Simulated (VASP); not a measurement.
# Si (P6_3/mmc) in VASP: a series of runs, part 2 of 2

VASP 6.6.1.

## Step 4: Single point, PBE

This run uses another cell than the first one, of 20.45 Å³/atom, 1.042 times its volume.

INCAR

```
PREC = Accurate
ENCUT = 520
EDIFF = 1E-6
ISMEAR = -1
SIGMA = 0.1
LREAL = False
LASPH = True
NELM = 80
ALGO = Normal
ISIF = 2
LWAVE = False
LCHARG = True
GGA = PE
LELF = True
LVHAR = True
NBANDS = 16
```

KPOINTS

```
regular mesh
0
Gamma
  6 6 4
```

POSCAR

```
Si
1.0
    3.8544344469      0.0000000000      0.0000000000
   -1.9272172235      3.3380381482      0.0000000000
    0.0000000000      0.0000000000      6.3581201947
Si
4
Direct
    0.3333333333      0.6666666667      0.0627861945
    0.6666666667      0.3333333333      0.5627861945
    0.3333333333      0.6666666667      0.4372138055
    0.6666666667      0.3333333333      0.9372138055
```

Potentials or basis: VASP PAW PBE potentials, release 64 (Si).

Command:

```bash
cat potpaw_PBE.64/Si/POTCAR > POTCAR
mpirun -np 1 vasp_std > vasp.out
```

OUTCAR:

```text
PREC = Accurate
   ENCUT = 520
   EDIFF = 1E-6
   ISMEAR = -1
   LREAL = False
   LASPH = True
   NELM = 80
   ISIF = 2
   GGA = PE

 ion  position               nearest neighbor table
   1  0.333  0.667  0.063-   4 2.36   4 2.36   4 2.36   3 2.38
   2  0.667  0.333  0.563-   3 2.36   3 2.36   3 2.36   4 2.38
   3  0.333  0.667  0.437-   2 2.36   2 2.36   2 2.36   1 2.38
   4  0.667  0.333  0.937-   1 2.36   1 2.36   1 2.36   2 2.38

  LATTYP: Found a hexagonal cell.
 ALAT       =     3.8544344469
 C/A-ratio  =     1.6495598206

  Lattice vectors:

 A1 = (   3.8544344469,   0.0000000000,   0.0000000000)
 A2 = (  -1.9272172235,   3.3380381482,   0.0000000000)
 A3 = (   0.0000000000,   0.0000000000,   6.3581201947)

Analysis of symmetry for initial positions (statically):
=====================================================================
 Subroutine PRICEL returns:
 Original cell was already a primitive cell.

 Routine SETGRP: Setting up the symmetry group for a
 hexagonal supercell.

[... 168 lines left out ...]
 E-fermi :   6.0326     XC(G=0):  -9.3196

 val. band max:        5.8549866584   @ k =   0.0000   0.0000   0.0000
 cond. band min:       6.3024098376   @ k =   0.5000  -0.0000   0.0000
 fundamental gap:      0.4474231792
 Fermi energy:         6.0325968049

 k-point     1 :       0.0000    0.0000    0.0000
  band No.  band energies     occupation
      1      -6.2118      2.00000
      2      -3.9596      2.00000
      3      -1.2592      2.00000
      4       4.3565      2.00000
      5       4.3565      2.00000
      6       5.5381      1.98587
[... 376 lines left out ...]
      3      -1.4944      2.00000
      4      -1.4944      2.00000
      5       1.4696      2.00000
      6       1.4696      2.00000
[... 8 lines left out ...]
     15      12.1387      0.00000
     16      12.1387      0.00000

------------------------ aborting loop because EDIFF is reached ----------------------------------------

  FORCE on cell =-STRESS in cart. coord.  units (eV):
  Direction    XX          YY          ZZ          XY          YZ          ZX
  --------------------------------------------------------------------------------------
  -------------------------------------------------------------------------------------
  Total       -0.0360708     -0.0360708     -0.0349285      0.0000000      0.0000000     -0.0000000
  in kB       -0.7064571     -0.7064571     -0.6840845      0.0000000      0.0000000     -0.0000000
  external PRESSURE =      -0.6989996 kB  Pullay stress =       0.0000000 kB

 VOLUME and BASIS-vectors are now :
 -----------------------------------------------------------------------------
  energy-cutoff  :      520.00
  volume of cell :       81.81
      direct lattice vectors                 reciprocal lattice vectors
     3.854434447  0.000000000  0.000000000     0.259441434  0.149788582  0.000000000
    -1.927217224  3.338038148  0.000000000     0.000000000  0.299577163  0.000000000
     0.000000000  0.000000000  6.358120195     0.000000000  0.000000000  0.157279191

 POSITION                                       TOTAL-FORCE (eV/Angst)
 -----------------------------------------------------------------------------------
     -0.00000      2.22536      0.39920        -0.000000      0.000000     -0.000414
      1.92722      1.11268      3.57826         0.000000     -0.000000     -0.000414
     -0.00000      2.22536      2.77986         0.000000     -0.000000      0.000414
      1.92722      1.11268      5.95892         0.000000     -0.000000      0.000414
 -----------------------------------------------------------------------------------
    total drift:                               -0.000000      0.000000     -0.000000

  FREE ENERGIE OF THE ION-ELECTRON SYSTEM (eV)
  ---------------------------------------------------
  free  energy   TOTEN  =       -21.6309757761 eV

  energy  without entropy=      -21.6272748260  energy(sigma->0) =      -21.62912530
```

OSZICAR:

```text
N       E                     dE             d eps       ncg     rms          rms(c)
DAV:   1     0.255041273066E+02    0.25504E+02   -0.59035E+03   672   0.812E+02
DAV:   2    -0.201221249101E+02   -0.45626E+02   -0.41100E+02   944   0.121E+02
DAV:   3    -0.219538172963E+02   -0.18317E+01   -0.18167E+01   864   0.224E+01
DAV:   4    -0.219755045232E+02   -0.21687E-01   -0.21682E-01   864   0.314E+00
DAV:   5    -0.219759027957E+02   -0.39827E-03   -0.39822E-03   880   0.402E-01    0.673E+00
DAV:   6    -0.217384589755E+02    0.23744E+00   -0.94524E-02   808   0.145E+00    0.410E+00
DAV:   7    -0.216279053057E+02    0.11055E+00   -0.20303E-01   752   0.222E+00    0.234E-01
DAV:   8    -0.216303394295E+02   -0.24341E-02   -0.14519E-02   824   0.600E-01    0.106E-01
DAV:   9    -0.216308434771E+02   -0.50405E-03   -0.64966E-04   840   0.146E-01    0.836E-02
DAV:  10    -0.216309748847E+02   -0.13141E-03   -0.16172E-04   784   0.631E-02    0.141E-02
DAV:  11    -0.216309757761E+02   -0.89144E-06   -0.37941E-06   928   0.110E-02
   1 F= -.21630976E+02 E0= -.21629125E+02  d E =-.370095E-02
```

stdout:

```text
POSCAR found type information on POSCAR Si
 POSCAR found :  1 types and       4 ions
 scaLAPACK will be used
 LDA part: xc-table for (Slater+PW92), standard interpolation
 POSCAR, INCAR and KPOINTS ok, starting setup
 FFT: planning ... GRIDC
 FFT: planning ... GRID_SOFT
 FFT: planning ... GRID
 WAVECAR not read
 entering main loop
```

Run time: 24 s. Hardware: 1 thread of Intel Xeon 6975P-C, shared host; peak memory 0.19 GiB.

What came out:

* Free energy: -21.6310 eV
* Pressure: -0.1 GPa
* Band gap on the k mesh: 0.45 eV, indirect (least direct gap 0.97 eV)

A k mesh can miss the band edges. Expect the measured gap to be larger: semilocal functionals such as PBE lack the derivative discontinuity.

## Step 5: Relaxation of cell and atoms, PBE

This run uses another cell than the first one, of 20.13 Å³/atom, 1.026 times its volume.

INCAR

```
ALGO = Normal ; EDIFF = 1E-6
EDIFFG = -0.02 ; ENCUT = 600
GGA = PE ; IBRION = 2
ISIF = 3 ; ISMEAR = -1
LASPH = T ; LCHARG = F
LREAL = F ; LWAVE = F
NELM = 100 ; NSW = 80
PREC = Accurate ; SIGMA = 0.1
```

KPOINTS

```
k-points
0
Gamma
  6 6 4
```

POSCAR

```
Si
1.0
    3.8313174600      0.0000000000      0.0000000000
   -1.9156587300      3.3180182500      0.0000000000
    0.0000000000      0.0000000000      6.3326220000
Si
4
Direct
    0.3333333333      0.6666666667      0.0630095000
    0.6666666667      0.3333333333      0.5630095000
    0.3333333333      0.6666666667      0.4369905000
    0.6666666667      0.3333333333      0.9369905000
```

Command:

```bash
cat potpaw_PBE.64/Si/POTCAR > POTCAR
mpirun -np 1 vasp_std > vasp.out
```

Run time: 37 s. Hardware: 1 thread of Intel Xeon 6975P-C, shared host; peak memory 0.22 GiB.

The run converged. Its results:

| Quantity | Value |
| --- | --- |
| Free energy | -21.6312 eV |
| Relaxed volume | 20.43 Å³/atom |
| Relaxed cell | a = 3.852 Å, b = 3.852 Å, c = 6.361 Å, α = 90.00°, β = 90.00°, γ = 120.00° |
| Space group after relaxing (to 0.05 Å) | P6_3/mmc (No. 194) |
| Energy gained by relaxing | 1.3 meV/atom |
| Ionic steps | 3 |
| Pressure after relaxing | 0.0 GPa |
| Largest force after relaxing | 0.018 eV/Å |
| Band gap on the k mesh | 0.45 eV, indirect (least direct gap 0.98 eV) |

Forces in eV/Å, atoms in the order of the input:
```
Si   0.000  0.000 -0.018
Si   0.000  0.000 -0.018
Si   0.000  0.000  0.018
Si   0.000  0.000  0.018
```

Stress tensor (GPa, compression positive):
```
 0.03  0.00  0.00
 0.00  0.03  0.00
 0.00  0.00 -0.06
```

Step by step:
| step | energy change (eV) | largest force (eV/Å) | pressure (GPa) | volume (Å³) |
| --- | --- | --- | --- | --- |
| 1 | 0.0000 | 0.0102 | 1.40 | 80.50 |
| 2 | -0.0030 | 0.0225 | -0.88 | 82.57 |
| 3 | -0.0054 | 0.0181 | 0.00 | 81.74 |

Final structure:
```cif
data_structure
_symmetry_space_group_name_H-M 'P 1'
_symmetry_Int_Tables_number 1
_cell_length_a 3.8520
_cell_length_b 3.8520
_cell_length_c 6.3608
_cell_angle_alpha 90.000
_cell_angle_beta 90.000
_cell_angle_gamma 120.000
_cell_volume 81.74
loop_
_atom_site_label
_atom_site_type_symbol
_atom_site_fract_x
_atom_site_fract_y
_atom_site_fract_z
_atom_site_occupancy
Si1 Si 0.33333 0.66667 0.06296 1
Si2 Si 0.66667 0.33333 0.56296 1
Si3 Si 0.33333 0.66667 0.43704 1
Si4 Si 0.66667 0.33333 0.93704 1
```

Levels at points of the mesh, in eV from the valence-band top:
```csv
k point,band 5,band 6,band 7,band 8,band 9,band 10,band 11,band 12
"(0.00, 0.00, 0.00)",-1.50,-0.34,0.00,0.00,0.98,2.01,2.01,2.33
"(0.50, 0.00, 0.00)",-4.59,-3.01,-2.92,-1.42,0.45,2.33,3.02,3.13
"(0.00, 0.00, 0.50)",-0.91,-0.91,-0.91,-0.91,1.76,1.76,2.98,2.98
"(0.50, 0.00, 0.50)",-2.41,-2.41,-2.38,-2.38,0.92,0.92,1.70,1.70
```

A k mesh can miss the band edges. A hybrid or GW would open this gap; PBE tends to underestimate it.

## Step 6: Relaxation of cell and atoms, PBE, target pressure 2 GPa, at which the enthalpy is minimised

This run uses another cell than the first one, of 20.13 Å³/atom, 1.026 times its volume.

INCAR

```
PREC = Accurate
ENCUT = 600
EDIFF = 1E-6
ISMEAR = -1
SIGMA = 0.1
LREAL = F
LASPH = T
NELM = 60
ALGO = Normal
ISIF = 3
LWAVE = F
LCHARG = F
GGA = PE
IBRION = 2
NSW = 80
EDIFFG = -0.02
PSTRESS = 20.0
```

KPOINTS

```
regular mesh
0
Gamma
  6 6 4
```

POSCAR is that of step 5.

Potentials or basis: VASP PAW PBE potentials, release 64 (Si).

Command:

```bash
cat potpaw_PBE.64/Si/POTCAR > POTCAR
mpirun -np 1 vasp_std > vasp.out
```

Run time: 36 s. Hardware: 1 thread of Intel Xeon 6975P-C, shared host; peak memory 0.22 GiB.

Results (log left out):

```
Free energy                                            : -21.6204 eV
Relaxed volume                                         : 20.00 Å³/atom
Relaxed cell                                           : a = 3.824 Å, b = 3.824 Å, c = 6.315 Å, α = 90.00°, β = 90.00°, γ = 120.00°
Space group after relaxing (to 0.05 Å)                 : P6_3/mmc (No. 194)
Energy change on relaxing (the enthalpy is what falls) : +1.4 meV/atom
Ionic steps                                            : 3
Pressure after relaxing                                : 2.0 GPa
Largest force after relaxing                           : 0.010 eV/Å
Band gap on the k mesh                                 : 0.40 eV, indirect (least direct gap 1.04 eV)
```

Forces in eV/Å, atoms in the order of the input:
```
Si   0.000  0.000 -0.010
Si   0.000  0.000 -0.010
Si   0.000  0.000  0.010
Si   0.000  0.000  0.010
```

Stress tensor (GPa, compression positive):
```
2.05 0.00 0.00
0.00 2.05 0.00
0.00 0.00 1.96
```

The path:
```
step  energy change (eV)  largest force (eV/Å)  pressure (GPa)  volume (Å³)
   1              0.0000                0.0102            1.40        80.50
   2              0.0104                0.0104            2.46        79.63
   3              0.0054                0.0103            2.02        79.99
```

Final structure:
```
CELL_PARAMETERS angstrom
3.82429 0.00000 0.00000
-1.91215 3.31193 0.00000
0.00000 0.00000 6.31508
ATOMIC_POSITIONS crystal
Si 0.33333 0.66667 0.06296
Si 0.66667 0.33333 0.56296
Si 0.33333 0.66667 0.43704
Si 0.66667 0.33333 0.93704
```

Levels at points of the mesh, in eV from the valence-band top:
| k point | band 6 | band 7 | band 8 | band 9 | band 10 | band 11 |
| --- | --- | --- | --- | --- | --- | --- |
| (0.00, 0.00, 0.00) | -0.35 | 0.00 | 0.00 | 1.04 | 2.00 | 2.00 |
| (0.50, 0.00, 0.00) | -3.07 | -3.01 | -1.44 | 0.40 | 2.36 | 2.99 |
| (0.00, 0.00, 0.50) | -0.94 | -0.94 | -0.94 | 1.82 | 1.82 | 2.98 |
| (0.50, 0.00, 0.50) | -2.46 | -2.43 | -2.43 | 0.92 | 0.92 | 1.66 |

Caveat: the cell is relaxed towards a set pressure, so the enthalpy falls and the energy may rise.

## Step 7: Summary

| task | cell | cutoff (eV) | gap on the mesh (eV) | pressure (GPa) | largest force (eV/Å) |
| --- | --- | --- | --- | --- | --- |
| single point | a = 3.801, b = 3.801, c = 6.273 Å, angles 90.0, 90.0, 120.0°, 4 atoms | 520 | 0.36 | 3.9 | - |
| single point | a = 3.826, b = 3.826, c = 6.314 Å, angles 90.0, 90.0, 120.0°, 4 atoms | 520 | 0.40 | 1.9 | - |
| single point | a = 3.854, b = 3.854, c = 6.358 Å, angles 90.0, 90.0, 120.0°, 4 atoms | 520 | 0.45 | -0.1 | - |
| relaxation of cell and atoms | relaxed from a = 3.831, b = 3.831, c = 6.333 Å, angles 90.0, 90.0, 120.0°, 4 atoms | 600 | 0.45 | 0.0 | 0.02 |
| relaxation of cell and atoms | relaxed to 2 GPa from a = 3.831, b = 3.831, c = 6.333 Å, angles 90.0, 90.0, 120.0°, 4 atoms | 600 | 0.40 | 2.0 | 0.01 |

Alike in all rows: level PBE; potentials or basis VASP PAW PBE potentials, release 64 (Si); no spin polarisation; k mesh 6 × 6 × 4; smearing fermi-dirac 0.1 eV.

Caveats: the cell is relaxed towards a set pressure, so the enthalpy falls and the energy may rise (some runs).

Total energies depend on the potentials used, so only differences within one code and one set of settings carry meaning.
